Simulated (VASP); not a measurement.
# BaTiO3 (P4mm) in VASP: a series of runs

Runs on BaTiO3. Level: LDA. Tasks: single point, relaxation of cell and atoms.

Program: VASP 6.6.1. These are calculated values, not measurements. Logs are shortened: lines on timing, memory, paths and dates and some standing lists are left out, and cuts for length are marked.

## (1) Starting point

It takes space group P4mm (No. 99, tetragonal). Conventional cell: a = 3.926 Å, b = 3.926 Å, c = 3.976 Å, α = 90.00°, β = 90.00°, γ = 90.00°. Ba (site symmetry 4mm) is surrounded by 12 O at 2.75 to 2.84 Å. Ti (site symmetry 4mm) has 6 O at 1.85 to 2.12 Å as nearest neighbours. Around O (site symmetry 4mm) lie 2 Ti at 1.85 to 2.12 Å. O (site symmetry 2mm) is surrounded by 2 Ti at 1.97 Å.

## (2) Single point, LDA

The input, INCAR:

```
PREC = Accurate
ENCUT = 520
EDIFF = 1E-6
ISMEAR = 0
SIGMA = 0.02
LREAL = F
LASPH = T
NELM = 60
ALGO = Normal
ISIF = 2
LWAVE = F
LCHARG = T
LELF = T
LVHAR = T
NBANDS = 28
```

The input, KPOINTS:

```
regular mesh
0
Gamma
  6 6 6
```

The input, POSCAR:

```
BaTiO3
1.0
    3.9261091460      0.0000000000      0.0000000000
    0.0000000000      3.9261091460      0.0000000000
    0.0000000000      0.0000000000      3.9757022069
Ba Ti O
1 1 3
Direct
    0.0000000000      0.0000000000      0.0009560739
    0.5000000000      0.5000000000      0.4884788988
    0.5000000000      0.5000000000      0.0223950802
    0.5000000000      0.0000000000      0.5155849736
    0.0000000000      0.5000000000      0.5155849736
```

Potentials or basis: VASP PAW LDA potentials, release 64 (Ba_sv, Ti_sv, O).

Started as:

```bash
$ cat potpaw_LDA.64/Ba_sv/POTCAR potpaw_LDA.64/Ti_sv/POTCAR potpaw_LDA.64/O/POTCAR > POTCAR
$ mpirun -np 1 vasp_std > vasp.out
```

OUTCAR:

```text
PREC = Accurate
   ENCUT = 520
   EDIFF = 1E-6
   ISMEAR = 0
   LREAL = F
   LASPH = T
   NELM = 60
   ISIF = 2

 ion  position               nearest neighbor table
   1  0.000  0.000  0.001-   4 2.75   5 2.75   5 2.75   4 2.75   3 2.78   3 2.78   3 2.78   3 2.78
                             4 2.84   5 2.84   5 2.84   4 2.84   2 3.39   2 3.39   2 3.39   2 3.39
   2  0.500  0.500  0.488-   3 1.85   4 1.97   5 1.97   4 1.97   5 1.97   3 2.12   1 3.39   1 3.39
                             1 3.39   1 3.39   1 3.44   1 3.44   1 3.44   1 3.44
   3  0.500  0.500  0.022-   2 1.85   2 2.12   1 2.78   1 2.78   1 2.78   1 2.78
   4  0.500  0.000  0.516-   2 1.97   2 1.97   1 2.75   1 2.75   1 2.84   1 2.84
   5  0.000  0.500  0.516-   2 1.97   2 1.97   1 2.75   1 2.75   1 2.84   1 2.84

  LATTYP: Found a simple tetragonal cell.
 ALAT       =     3.9261091460
 C/A-ratio  =     1.0126316052

  Lattice vectors:

 A1 = (   3.9261091460,   0.0000000000,   0.0000000000)
 A2 = (   0.0000000000,   3.9261091460,   0.0000000000)
 A3 = (   0.0000000000,   0.0000000000,   3.9757022069)

Analysis of symmetry for initial positions (statically):
=====================================================================
 Subroutine PRICEL returns:
 Original cell was already a primitive cell.

 Routine SETGRP: Setting up the symmetry group for a
 simple tetragonal supercell.

 Subroutine GETGRP returns: Found  8 space group operations
 (whereof  8 operations were pure point group operations)
 out of a pool of 16 trial point group operations.

The static configuration has the point symmetry C_4v.

Analysis of symmetry for dynamics (positions and initial velocities):
=====================================================================
 Subroutine PRICEL returns:
 Original cell was already a primitive cell.

 Routine SETGRP: Setting up the symmetry group for a
 simple tetragonal supercell.

 Subroutine GETGRP returns: Found  8 space group operations
 (whereof  8 operations were pure point group operations)
 out of a pool of 16 trial point group operations.

The dynamic configuration has the point symmetry C_4v.

 Subroutine INISYM returns: Found  8 space group operations
 (whereof  8 operations are pure point group operations),
 and found     1 'primitive' translations

----------------------------------------------------------------------------------------

                                     Primitive cell

[... 98 lines left out ...]
   EDIFFG = 0.1E-04   stopping-criterion for IOM
   NSW    =      0    number of steps for IOM
   IBRION =     -1    ionic relax: 0-MD 1-quasi-New 2-CG
   NFREE  =      0    steps in history (QN), initial steepest desc. (CG)
   ISIF   =      2    stress and relaxation
   ISYM   =      2    0-nonsym 1-usesym 2-fastsym
   POTIM  = 0.5000    time-step for ionic-motion
   TEBEG  =    0.0;   TEEND  =   0.0 temperature during run
   PSTRESS=    0.0 pullay stress
   NELECT =      40.0000    total number of electrons
   NUPDOWN=      -1.0000    fix difference up-down
   EMIN   =  10.00;   EMAX   =-10.00  energy-range for DOS
   EFERMI =   0.00;   METHOD = LEGACY
   ISMEAR =     0;   SIGMA  =   0.02  broadening in eV -4-tet -1-fermi 0-gaus
   EFERMI_NEDOS =   21; number of points for ismear=-14 and -15
   IALGO  =     38    algorithm
   IMIX   =      4    mixing-type and parameters
     AMIX     =   0.40;   BMIX     =  1.00
     AMIX_MAG =   1.60;   BMIX_MAG =  1.00
  volume/ion in A,a.u.               =      12.26        82.71
  Fermi-wavevector in a.u.,A,eV,Ry     =   1.420088  2.683577 27.438193  2.016650
  Thomas-Fermi vector in A             =   2.541040
   LORBIT       =      0    0 simple, 1 ext, 2 COOP (PROOUT), +10 PAW based schemes
   GGA     = CA    functional components
   LHFCALC =     F    Hartree Fock is set to
   AEXX    =    0.0000 exact exchange contribution
   IVDW    =     0    specifies the selected vdW correction
   LEPSILON=     F    determine dielectric tensor
   LRPA    =     F    only Hartree local field effects (RPA)
 non-spin polarized calculation
 Gauss-broadening in eV      SIGMA  =   0.02
  energy-cutoff  :      520.00
  volume of cell :       61.28
 maximum number of plane-waves:      1671
 NGX is ok and might be reduce to    30
   NGX = 15   NGY = 15   NGZ = 15

 number of electron      39.9999994 magnetization

 Free energy of the ion-electron system (eV)
  ---------------------------------------------------
  ext. energy  EPLUGINS =         0.00000000
  ---------------------------------------------------
  free energy    TOTEN  =       -44.15595774 eV

  energy without entropy =      -44.15595774  energy(sigma->0) =      -44.15595774

 E-fermi :   4.1732     XC(G=0): -11.9649

 val. band max:        3.9451820722   @ k =   0.5000   0.5000   0.5000
 cond. band min:       5.7180421484   @ k =   0.0000   0.0000   0.0000
 fundamental gap:      1.7728600762
 Fermi energy:         4.1731952783

 k-point     1 :       0.0000    0.0000    0.0000
  band No.  band energies     occupation
      1     -51.7078      2.00000
      2     -28.3964      2.00000
      3     -28.3521      2.00000
      4     -28.3521      2.00000
      5     -20.6966      2.00000
      6     -12.7916      2.00000
[... 733 lines left out ...]
     27      12.3106      0.00000
     28      13.6100      0.00000

 [... further k-points ...]

------------------------ aborting loop because EDIFF is reached ----------------------------------------

  FORCE on cell =-STRESS in cart. coord.  units (eV):
  Direction    XX          YY          ZZ          XY          YZ          ZX
  --------------------------------------------------------------------------------------
  -------------------------------------------------------------------------------------
  Total        0.9595102      0.9595102      0.9921980      0.0000000      0.0000000      0.0000000
  in kB       25.0854328     25.0854328     25.9400231      0.0000000      0.0000000      0.0000000
  external PRESSURE =      25.3702962 kB  Pullay stress =       0.0000000 kB

 VOLUME and BASIS-vectors are now :
 -----------------------------------------------------------------------------
  energy-cutoff  :      520.00
  volume of cell :       61.28
      direct lattice vectors                 reciprocal lattice vectors
     3.926109146  0.000000000  0.000000000     0.254705094  0.000000000  0.000000000
     0.000000000  3.926109146  0.000000000     0.000000000  0.254705094  0.000000000
     0.000000000  0.000000000  3.975702207     0.000000000  0.000000000  0.251527893

 POSITION                                       TOTAL-FORCE (eV/Angst)
 -----------------------------------------------------------------------------------
      0.00000      0.00000      0.00380         0.000000     -0.000000      0.031316
      1.96305      1.96305      1.94205         0.000000     -0.000000      0.081358
      1.96305      1.96305      0.08904         0.000000      0.000000     -0.082008
      1.96305      0.00000      2.04981         0.000000      0.000000     -0.015333
      0.00000      1.96305      2.04981        -0.000000     -0.000000     -0.015333
 -----------------------------------------------------------------------------------
    total drift:                                0.000000      0.000000      0.000290

  FREE ENERGIE OF THE ION-ELECTRON SYSTEM (eV)
  ---------------------------------------------------
  free  energy   TOTEN  =       -44.1559577399 eV

  energy  without entropy=      -44.1559577399  energy(sigma->0) =      -44.15595774
```

OSZICAR:

```text
N       E                     dE             d eps       ncg     rms          rms(c)
DAV:   1     0.435458323265E+03    0.43546E+03   -0.20937E+04  2240   0.157E+03
DAV:   2    -0.760504379514E+01   -0.44306E+03   -0.42307E+03  2556   0.433E+02
DAV:   3    -0.522995833518E+02   -0.44695E+02   -0.44214E+02  3116   0.134E+02
DAV:   4    -0.544916117197E+02   -0.21920E+01   -0.21871E+01  3352   0.254E+01
DAV:   5    -0.545435065630E+02   -0.51895E-01   -0.51885E-01  2988   0.330E+00    0.239E+01
DAV:   6    -0.444463227182E+02    0.10097E+02   -0.53624E+01  3056   0.682E+01    0.102E+01
DAV:   7    -0.443350403765E+02    0.11128E+00   -0.94293E+00  2948   0.230E+01    0.728E+00
DAV:   8    -0.441573888350E+02    0.17765E+00   -0.78449E-01  2748   0.836E+00    0.301E+00
DAV:   9    -0.441752007027E+02   -0.17812E-01   -0.21934E-01  3060   0.312E+00    0.124E+00
DAV:  10    -0.441567023747E+02    0.18498E-01   -0.11096E-01  2628   0.354E+00    0.261E-01
DAV:  11    -0.441561713079E+02    0.53107E-03   -0.44350E-03  2836   0.520E-01    0.722E-02
DAV:  12    -0.441559981880E+02    0.17312E-03   -0.42862E-04  2812   0.170E-01    0.490E-02
DAV:  13    -0.441559642348E+02    0.33953E-04   -0.25255E-04  2884   0.163E-01    0.267E-02
DAV:  14    -0.441559581453E+02    0.60895E-05   -0.58778E-05  3080   0.572E-02    0.858E-03
DAV:  15    -0.441559577399E+02    0.40534E-06   -0.94012E-06  2904   0.275E-02
   1 F= -.44155958E+02 E0= -.44155958E+02  d E =-.186446E-60
```

stdout:

```text
POSCAR found type information on POSCAR BaTiO
 POSCAR found :  3 types and       5 ions
 scaLAPACK will be used
 LDA part: xc-table for (Slater(with rela. corr.)+CA(PZ))
 , standard interpolation
 POSCAR, INCAR and KPOINTS ok, starting setup
 FFT: planning ... GRIDC
 FFT: planning ... GRID_SOFT
 FFT: planning ... GRID
 WAVECAR not read
 entering main loop
```

Run time: 1.8 min. Hardware: 1 thread of AMD EPYC 7R43 (Zen 3), shared host; peak memory 0.16 GiB.

Results:

```
Free energy            : -44.1560 eV
Pressure               : 2.5 GPa
Largest force          : 0.082 eV/Å
Band gap on the k mesh : 1.77 eV, indirect (least direct gap 2.07 eV)
```

Forces in eV/Å, atoms in the order of the input:
```
Ba   0.000  0.000  0.031
Ti   0.000  0.000  0.081
O    0.000  0.000 -0.082
O    0.000  0.000 -0.015
O    0.000  0.000 -0.015
```

Stress tensor (GPa, compression positive):
```
2.51 0.00 0.00
0.00 2.51 0.00
0.00 0.00 2.59
```

Caveat: spin-orbit coupling is left out, which moves the levels of the heavy elements. As with any semilocal functional, this LDA gap is likely too small.

## (3) Relaxation of cell and atoms, LDA

The input, INCAR:

```
PREC     = Accurate       # precision mode
ENCUT    = 600            # plane-wave cutoff, eV
EDIFF    = 1E-7           # SCF threshold, eV
ISMEAR   = 0              # smearing method
SIGMA    = 0.02           # smearing width, eV
LREAL    = F              # projectors in reciprocal space
LASPH    = T              # aspherical terms in the spheres
NELM     = 100            # most SCF steps
ALGO     = Normal         # electronic algorithm
ISIF     = 3              # what is computed and relaxed
LWAVE    = F              # write WAVECAR
LCHARG   = F              # write CHGCAR
IBRION   = 2              # ionic algorithm
NSW      = 100            # ionic steps
EDIFFG   = -0.005         # ionic threshold
```

The input, KPOINTS:

```
Automatic mesh
0
Gamma
  6 6 6
```

The input, POSCAR:

```
BaTiO3
1.0
    3.9274399440      0.0000000000      0.0000000000
    0.0000000000      3.9274399440      0.0000000000
    0.0000000000      0.0000000000      3.9796171435
Ba Ti O
1 1 3
Direct
    0.0000000000      0.0000000000      0.0009097467
    0.5000000000      0.5000000000      0.4881997900
    0.5000000000      0.5000000000      0.0229535362
    0.5000000000      0.0000000000      0.5154684636
    0.0000000000      0.5000000000      0.5154684636
```

Potentials or basis: VASP PAW LDA potentials, release 64 (Ba_sv, Ti_sv, O).

Started as:

```bash
$ cat potpaw_LDA.64/Ba_sv/POTCAR potpaw_LDA.64/Ti_sv/POTCAR potpaw_LDA.64/O/POTCAR > POTCAR
$ mpirun -np 1 vasp_std > vasp.out
```

It took 5.9 min on 1 thread of AMD EPYC 7R43 (Zen 3), shared host; peak memory 0.18 GiB.

Results (log left out):

* Free energy: -44.1686 eV
* Relaxed volume: 12.41 Å³/atom
* Relaxed cell: a = 3.942 Å, b = 3.942 Å, c = 3.993 Å, α = 90.00°, β = 90.00°, γ = 90.00°
* Space group after relaxing (to 0.05 Å): P4mm (No. 99)
* Energy gained by relaxing: 0.8 meV/atom
* Ionic steps: 7
* Pressure after relaxing: 0.0 GPa
* Largest force after relaxing: 0.004 eV/Å
* Band gap on the k mesh: 1.75 eV, indirect (least direct gap 2.05 eV)

Forces in eV/Å, atoms in the order of the input:
```
Ba   0.000  0.000  0.004
Ti   0.000  0.000  0.003
O    0.000  0.000 -0.004
O    0.000  0.000 -0.001
O    0.000  0.000 -0.001
```

The path:
| step | energy change (eV) | largest force (eV/Å) | pressure (GPa) | volume (Å³) |
| --- | --- | --- | --- | --- |
| 1 | 0.0000 | 0.0922 | 2.05 | 61.38 |
| 2 | 0.0021 | 0.1409 | -2.39 | 62.79 |
| 3 | -0.0041 | 0.0197 | 0.00 | 62.01 |
| 4 | -0.0041 | 0.0199 | 0.02 | 62.00 |
| 5 | -0.0041 | 0.0129 | 0.03 | 62.01 |
| 6 | -0.0042 | 0.0095 | 0.02 | 62.01 |
| 7 | -0.0042 | 0.0040 | -0.03 | 62.03 |

Final structure:
```yaml
crystal:
  lattice:
    - [3.94156, 0.00000, 0.00000]
    - [0.00000, 3.94156, 0.00000]
    - [0.00000, 0.00000, 3.99278]
  atoms:
    - { symbol: Ba, position: [0.00000, 0.00000, 0.00157] }
    - { symbol: Ti, position: [0.50000, 0.50000, 0.48861] }
    - { symbol: O, position: [0.50000, 0.50000, 0.02267] }
    - { symbol: O, position: [0.50000, 0.00000, 0.51507] }
    - { symbol: O, position: [0.00000, 0.50000, 0.51507] }
```

Levels at points of the mesh, in eV from the valence-band top:
```tsv
k point	band 16	band 17	band 18	band 19	band 20	band 21	band 22	band 23	band 24
(0.00, 0.00, 0.00)	-1.36	-1.25	-0.33	-0.30	-0.30	1.75	2.01	2.01	4.28
(0.50, 0.00, 0.00)	-2.10	-1.96	-1.81	-1.02	-0.89	2.16	3.66	3.70	4.31
(0.50, 0.50, 0.00)	-2.98	-1.79	-0.95	-0.95	-0.09	3.72	3.72	4.11	4.94
(0.00, 0.00, 0.50)	-2.06	-2.02	-2.02	-0.72	-0.72	1.93	3.66	3.66	4.29
(0.50, 0.00, 0.50)	-2.89	-1.75	-0.93	-0.91	-0.23	3.67	3.68	4.06	5.17
(0.50, 0.50, 0.50)	-2.45	-2.45	-0.13	-0.13	0.00	4.35	4.35	4.38	6.63
```

Caveat: spin-orbit coupling is left out, which moves the levels of the heavy elements.
